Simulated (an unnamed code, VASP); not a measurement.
# AlAsO4 (P3_121) in two plane-wave programs

Wanted: the spread between two codes on one cell, functional and k mesh. The cell is taken from a series of runs on this material, whose earlier steps may have relaxed, scaled, displaced or heated it; both programs get it as it stands.

Main program and level: unnamed code; plane waves, with VASP 6.6.1 beside it; PBEsol.

## Step 1: The starting structure

The structure is trigonal, space group P3_121 (No. 152). The conventional cell has a = 5.027 Å, b = 5.027 Å, c = 11.271 Å, α = 90.00°, β = 90.00°, γ = 120.00°. Al has 4 O at 1.75 Å nearest. As has 4 O at 1.68 Å nearest. Nearest to O lie 1 As at 1.68 Å and 1 Al at 1.75 Å. Nearest to O lie 1 As at 1.68 Å and 1 Al at 1.75 Å. Farther neighbours and most contacts between anions are not listed.

## Step 2: VASP: relaxation of cell and atoms, PBEsol

The relaxed volume is the usual yardstick between codes: in a stiff, nearly cubic crystal its relative difference is about their pressure difference at one cell divided by the bulk modulus.

Lines of VASP's logs that name or quote its potential files are left out.

INCAR reads:

```
SYSTEM = AlAsO4
PREC = Accurate
ENCUT = 600
EDIFF = 1E-07
NELM = 120
ISMEAR = -1
SIGMA = 0.01
LREAL = .FALSE.
ALGO = Normal
GGA = PS
NBANDS = 66
LORBIT = 11
LWAVE = .FALSE.
LCHARG = .FALSE.
ISIF = 3
IBRION = 2
NSW = 80
EDIFFG = -0.005
LASPH = .TRUE.
GGA_COMPAT = .FALSE.
NELMIN = 4
EFERMI = MIDGAP
KPAR = 4
```

POSCAR reads:

```
AlAsO4
1.0
    5.0270560000      0.0000000000      0.0000000000
   -2.5135280000      4.3535580000      0.0000000000
    0.0000000000      0.0000000000     11.2714690000
Al As O
3 3 12
Direct
    0.4559118466      0.0000000764      0.3333333333
    1.0000000000      0.4559119231      0.6666666667
    0.5440881533      0.5440882298      1.0000000000
    0.4546231177      0.0000000764      0.8333333333
    1.0000000000      0.4546231941      0.1666666667
    0.5453768823      0.5453769587      0.5000000000
    0.2891409539      0.4039108447      0.1202371965
    0.5960892317      0.8852302621      0.4535705299
    0.1147698143      0.7108591225      0.7869038632
    0.8852301857      0.5960893082      0.5464294701
    0.7108590460      0.1147698907      0.2130961368
    0.4039107682      0.2891410304      0.8797628035
    0.4054682760      0.2993181916      0.3849279687
    0.7006818848      0.1061502373      0.7182613021
    0.8938498391      0.5945318004      0.0515946354
    0.1061501608      0.7006819613      0.2817386979
    0.5945317240      0.8938499156      0.9484053646
    0.2993181151      0.4054683524      0.6150720313
```

KPOINTS reads:

```
Automatic mesh
0
Gamma
6 6 3
0 0 0
```

PAW data sets: Al, As and O (PBE family, release 64).

Command:

```sh
mpirun -np 4 vasp_std
```

Numbers of over 12 decimals in the logs are rounded to 6 here.

What it wrote:

```text
[banner, memory and clock lines left out]
running    4 mpi-ranks, on    1 nodes
 distrk:  each k-point on    1 cores,    4 groups
 distr:  one band on    1 cores,    1 groups

 POSCAR found type information on POSCAR AlAsO
 POSCAR found :  3 types and      18 ions
|                                                                             |
|               ----> ADVICE to this user running VASP <----                  |
|                                                                             |
|     You have a (more or less) 'large supercell' and for larger cells it     |
|     might be more efficient to use real-space projection operators.         |
|     Therefore, try LREAL= Auto in the INCAR file.                           |
|     Mind: For very accurate calculation, you might also keep the            |
|     reciprocal projection scheme (i.e. LREAL=.FALSE.).                      |
|                                                                             |

|                                                                             |
|               ----> ADVICE to this user running VASP <----                  |
|                                                                             |
|     You enforced a specific xc type in the INCAR file but a different       |
|     [... a line on the potential file left out ...]
|     I HOPE YOU KNOW WHAT YOU ARE DOING!                                     |
|                                                                             |

 LDA part: xc-table for (Slater+PW92), standard interpolation
 POSCAR, INCAR and KPOINTS ok, starting setup
 FFT: planning ... GRIDC
 FFT: planning ... GRID_SOFT
 FFT: planning ... GRID
 WAVECAR not read
 entering main loop
       N       E                     dE             d eps       ncg     rms          rms(c)
DAV:   1     0.630608655312E+03    0.63061E+03   -0.52752E+04  2252   0.150E+03
DAV:   2    -0.928247650566E+02   -0.72343E+03   -0.70187E+03  2778   0.316E+02
DAV:   3    -0.143611580164E+03   -0.50787E+02   -0.50389E+02  2784   0.878E+01
DAV:   4    -0.144313086241E+03   -0.70151E+00   -0.69893E+00  2736   0.111E+01
DAV:   5    -0.144325820852E+03   -0.12735E-01   -0.12724E-01  2720   0.145E+00    0.286E+01
DAV:   6    -0.125931346249E+03    0.18394E+02   -0.65628E+01  2696   0.314E+01    0.120E+01
DAV:   7    -0.125927877903E+03    0.34683E-02   -0.37725E+00  2648   0.669E+00    0.505E+00
DAV:   8    -0.125812711732E+03    0.11517E+00   -0.14386E-01  2816   0.194E+00    0.207E+00
DAV:   9    -0.125804601974E+03    0.81098E-02   -0.40626E-02  2848   0.112E+00    0.237E-01
DAV:  10    -0.125807502169E+03   -0.29002E-02   -0.10512E-02  2592   0.383E-01    0.166E-01
DAV:  11    -0.125807779715E+03   -0.27755E-03   -0.61439E-04  2720   0.111E-01    0.744E-02
DAV:  12    -0.125807890064E+03   -0.11035E-03   -0.93814E-05  2672   0.384E-02    0.140E-02
DAV:  13    -0.125807900744E+03   -0.10679E-04   -0.12987E-05  2760   0.138E-02    0.405E-03
DAV:  14    -0.125807902105E+03   -0.13613E-05   -0.15533E-06  2656   0.537E-03    0.188E-03
DAV:  15    -0.125807902249E+03   -0.14356E-06   -0.51265E-07  2584   0.270E-03    0.816E-04
DAV:  16    -0.125807902256E+03   -0.73405E-08   -0.42574E-08  1880   0.138E-03
   1 F= -.12580790E+03 E0= -.12580790E+03  d E =-.125808E+03
[... from here on, the cycles between the ionic steps are left out ...]
   2 F= -.12569946E+03 E0= -.12569946E+03  d E =0.108447E+00
  17 F= -.12586350E+03 E0= -.12586350E+03  d E =-.374100E-04
  18 F= -.12586358E+03 E0= -.12586358E+03  d E =-.115082E-03
  19 F= -.12586360E+03 E0= -.12586360E+03  d E =-.134978E-03
  20 F= -.12586361E+03 E0= -.12586361E+03  d E =-.150007E-03
  21 F= -.12586367E+03 E0= -.12586367E+03  d E =-.599772E-04
  22 F= -.12586371E+03 E0= -.12586371E+03  d E =-.101039E-03
  23 F= -.12586379E+03 E0= -.12586379E+03  d E =-.766256E-04
  24 F= -.12586386E+03 E0= -.12586386E+03  d E =-.147546E-03
  25 F= -.12586389E+03 E0= -.12586389E+03  d E =-.253518E-04
  26 F= -.12586389E+03 E0= -.12586389E+03  d E =-.258569E-04
 curvature:  -0.92 expect dE=-0.408E-04 dE for cont linesearch -0.854E-08
 trial: gam= 0.50171 g(F)=  0.371E-04 g(S)=  0.723E-05 ort =-0.167E-05 (trialstep = 0.511E+00)
 search vector abs. value=  0.119E-03
 bond charge predicted
       N       E                     dE             d eps       ncg     rms          rms(c)
DAV:   1    -0.125863895081E+03   -0.81464E-05   -0.61725E-03  2244   0.353E-01    0.182E-02
DAV:   2    -0.125863903481E+03   -0.83999E-05   -0.12131E-04  2816   0.461E-02    0.975E-03
DAV:   3    -0.125863902091E+03    0.13905E-05   -0.16237E-06  2792   0.678E-03    0.528E-03
DAV:   4    -0.125863901629E+03    0.46224E-06   -0.14735E-06  2720   0.615E-03    0.113E-03
DAV:   5    -0.125863901650E+03   -0.21593E-07   -0.23956E-07  2008   0.265E-03
  27 F= -.12586390E+03 E0= -.12586390E+03  d E =-.146885E-04
 trial-energy change:   -0.000015  1 .order   -0.000015   -0.000022   -0.000008
 step:   0.9409(harm=  0.7982)  dis= 0.00064  next Energy=  -125.863905 (dE=-0.178E-04)
 reached required accuracy - stopping structural energy minimisation
```

OUTCAR, selected parts (step 2):

```text
ion  position               nearest neighbor table
   1  0.456  0.000  0.333-  16 1.75  13 1.75  11 1.75   8 1.75
   2  0.000  0.456  0.667-  14 1.75  18 1.75   9 1.75  10 1.75
   3  0.544  0.544  0.000-  17 1.75  15 1.75  12 1.75   7 1.75
   4  0.455  0.000  0.833-   9 1.68  12 1.68  14 1.68  17 1.68
   5  0.000  0.455  0.167-  11 1.68   7 1.68  16 1.68  15 1.68
   6  0.545  0.545  0.500-   8 1.68  10 1.68  13 1.68  18 1.68
   7  0.289  0.404  0.120-   5 1.68   3 1.75
   8  0.596  0.885  0.454-   6 1.68   1 1.75
   9  0.115  0.711  0.787-   4 1.68   2 1.75
  10  0.885  0.596  0.546-   6 1.68   2 1.75
  11  0.711  0.115  0.213-   5 1.68   1 1.75
  12  0.404  0.289  0.880-   4 1.68   3 1.75
  13  0.405  0.299  0.385-   6 1.68   1 1.75
  14  0.701  0.106  0.718-   4 1.68   2 1.75
  15  0.894  0.595  0.052-   5 1.68   3 1.75
  16  0.106  0.701  0.282-   5 1.68   1 1.75
  17  0.595  0.894  0.948-   4 1.68   3 1.75
  18  0.299  0.405  0.615-   6 1.68   2 1.75

  LATTYP: Found a hexagonal cell.
 ALAT       =     5.0270560000
 C/A-ratio  =     2.2421610183

 Subroutine GETGRP returns: Found  6 space group operations
 (whereof  2 operations were pure point group operations)

The static configuration has the point symmetry C_2 .
 The point group associated with its full space group is D_3 .

 Found     17 irreducible k-points:

   k-points           NKPTS =     17   k-points in BZ     NKDIM =     17   number of bands    NBANDS=     66

   dimension x,y,z NGX =    40 NGY =   40 NGZ =   90
   dimension x,y,z NGXF=    80 NGYF=   80 NGZF=  180

   ENCUT  =  600.0 eV  44.10 Ry    6.64 a.u.  10.04 10.04 22.51*2*pi/ulx,y,z

   NELECT =      96.0000    total number of electrons

 k-points in reciprocal lattice and weights: Automatic mesh
   0.00000000  0.00000000  0.00000000       0.009
   0.16666667  0.00000000  0.00000000       0.056
   0.33333333  0.00000000  0.00000000       0.056
   0.50000000  0.00000000  0.00000000       0.028
   0.16666667  0.16666667  0.00000000       0.056
   0.33333333  0.16666667  0.00000000       0.111
   0.33333333  0.33333333  0.00000000       0.019
   0.00000000  0.00000000  0.33333333       0.019
   0.16666667  0.00000000  0.33333333       0.056
[...]
-0.16666667  0.50000000  0.33333333       0.111
   0.33333333  0.33333333  0.33333333       0.037

 average (electrostatic) potential at core
       1 -76.7619       2 -76.7619       3 -76.7619       4 -54.0036       5 -54.0036
       6 -54.0036       7 -73.0518       8 -73.0518       9 -73.0518      10 -73.0518
      11 -73.0518      12 -73.0518      13 -73.0424      14 -73.0424      15 -73.0424
      16 -73.0424      17 -73.0424      18 -73.0424

 E-fermi :   2.1867

 k-point     1 :       0.0000    0.0000    0.0000
  band No.  band energies     occupation
    ...
     44      -0.2620      2.00000
     45      -0.2620      2.00000
     46       0.0950      2.00000
     47       0.0950      2.00000
     48       0.1426      2.00000
     49       4.1745      0.00000
     50       5.7140      0.00000
     51       5.7140      0.00000
     52       8.4184      0.00000
     53       8.4184      0.00000
    ...

 k-point     2 :       0.1667    0.0000    0.0000
  band No.  band energies     occupation
    ...
     44      -0.2833      2.00000
     45      -0.2720      2.00000
     46       0.0746      2.00000
     47       0.1028      2.00000
     48       0.1175      2.00000
     49       4.5549      0.00000
     50       5.7423      0.00000
     51       5.8405      0.00000
     52       8.3288      0.00000
     53       8.3858      0.00000
    ...

 k-point     3 :       0.3333    0.0000    0.0000
  band No.  band energies     occupation
    ...
     44      -0.2772      2.00000
     45      -0.2435      2.00000
     46       0.0238      2.00000
     47       0.1038      2.00000
     48       0.1561      2.00000
     49       5.3047      0.00000
     50       5.8073      0.00000
     51       6.0667      0.00000
     52       8.1595      0.00000
     53       8.2816      0.00000
    ...

  Total        0.0083311      0.0083311      0.0621300     -0.0000000     -0.0000000      0.0000000
  in kB        0.0536791      0.0536791      0.4003165     -0.0000000     -0.0000000      0.0000000
  external PRESSURE =       0.1692249 kB  Pullay stress =       0.0000000 kB

  energy-cutoff  :      600.00
  volume of cell :      248.66
      direct lattice vectors                 reciprocal lattice vectors
     5.038305806 -0.000000000 -0.000000000     0.198479417  0.114592150  0.000000000
    -2.519152903  4.363300617 -0.000000000     0.000000000  0.229184301 -0.000000000
    -0.000000000  0.000000000 11.311204497     0.000000000  0.000000000  0.088407914

 POSITION                                       TOTAL-FORCE (eV/Angst)
 -----------------------------------------------------------------------------------
      2.29873      0.00000      3.77040        -0.002335      0.000000     -0.000000
      3.88894      1.99076      7.54080         0.001168     -0.002022     -0.000000
      1.36979      2.37254     -0.00000         0.001168      0.002022     -0.000000
      2.28724      0.00000      9.42600        -0.000712      0.000000     -0.000000
      3.89469      1.98081      1.88520         0.000356     -0.000617     -0.000000
      1.37553      2.38249      5.65560         0.000356      0.000617     -0.000000
      0.45512      1.75199      1.37212        -0.000154     -0.000531     -0.004723
      0.77432      3.88145      5.14252         0.000537      0.000132     -0.004723
     -1.22945      3.09316      8.91292        -0.000383      0.000399     -0.004723
      2.97427      2.61131      6.16868        -0.000154      0.000531      0.004723
      3.29348      0.48185      2.39828         0.000537     -0.000132      0.004723
      1.28971      1.27014      9.93908        -0.000383     -0.000399      0.004723
      1.27959      1.31121      4.34051         0.000272     -0.001540     -0.003105
      3.26297      0.45255      8.11091         0.001198      0.001005     -0.003105
      3.01490      2.59954      0.57011        -0.001469      0.000535     -0.003105
     -1.23956      3.05209      3.20030         0.000272      0.001540      0.003105
      0.74382      3.91075     10.74110         0.001198     -0.001005      0.003105
      0.49575      1.76376      6.97070        -0.001469     -0.000535      0.003105
 -----------------------------------------------------------------------------------
    total drift:                                0.001824     -0.001405     -0.000238

  FREE ENERGIE OF THE ION-ELECTRON SYSTEM (eV)
  ---------------------------------------------------
  free  energy   TOTEN  =      -125.8639016501 eV

  energy  without entropy=     -125.8639016501  energy(sigma->0) =     -125.86390165

 reached required accuracy - stopping structural energy minimisation

 total charge
# of ion       s       p       d       tot
------------------------------------------
    1        0.338   0.435   0.000   0.773
    2        0.338   0.435   0.000   0.773
    3        0.338   0.435   0.000   0.773
    4        1.069   1.453   0.442   2.964
    5        1.069   1.453   0.442   2.964
    6        1.069   1.453   0.442   2.964
    7        1.555   3.547   0.000   5.102
    8        1.555   3.547   0.000   5.102
    9        1.555   3.547   0.000   5.102
   10        1.555   3.547   0.000   5.102
   11        1.555   3.547   0.000   5.102
   12        1.555   3.547   0.000   5.102
   13        1.555   3.548   0.000   5.102
   14        1.555   3.548   0.000   5.102
   15        1.555   3.548   0.000   5.102
   16        1.555   3.548   0.000   5.102
   17        1.555   3.548   0.000   5.102
   18        1.555   3.548   0.000   5.102
--------------------------------------------------
tot         22.877  48.237   1.326  72.440

[... 3 further parts left out ...]
```

CONTCAR:

```
AlAsO4
   1.00000000000000
     5.0383058064487960   -0.0000000000000000   -0.0000000000000000
    -2.5191529032243980    4.3633006168281963   -0.0000000000000000
    -0.0000000000000000    0.0000000000000000   11.3112044967731986
  Al              As              O
     3     3    12
Direct
     0.4562513907582331    0.0000000763999992    0.3333333332999970
     0.9999999999998509    0.4562514672579285    0.6666666667000030
     0.5437486091419218    0.5437486856420717    0.0000000000000000
     0.4539701198410309    0.0000000763999992    0.8333333332999970
     0.9999999999998570    0.4539701962407441    0.1666666667000030
     0.5460298801591122    0.5460299565592545    0.5000000000000000
     0.2910965385841796    0.4015283660504131    0.1213064419271623
     0.5984717103491497    0.8895683254307983    0.4546397753271613
     0.1104317509666689    0.7089035378187878    0.7879731086271653
     0.8895682490337674    0.5984717868495872    0.5453602246728388
     0.7089034613183577    0.1104318273692073    0.2120268913728347
     0.4015282895478799    0.2910966150812120    0.8786935580728377
     0.4042267675068362    0.3005088674010206    0.3837352512713027
     0.6994912090007221    0.1037180530067482    0.7170685846713014
     0.8962820233924398    0.5957733088922307    0.0504019179713056
     0.1037179765058149    0.6994912854989797    0.2829314153286985
     0.5957732324939750    0.8962820998932518    0.9495980820286944
     0.3005087909002086    0.4042268439077676    0.6162647487286974
```

(Continued in part 2 of 2.)

[Lines on the potential files, build, host, timing and source positions are cut from VASP's logs without a mark.]

[Logs are printed without paths, hosts, clocks, repeated set-up lines and the standing remarks that a program may print on its own settings, such as how far it seeks lower states.]

[Hosts, paths, dates, database ids (printed as entryN), source tags and the programs' standing remarks are cut or masked in the printed files.]

[VASP runs that did not converge can be left out without a line of their own.]
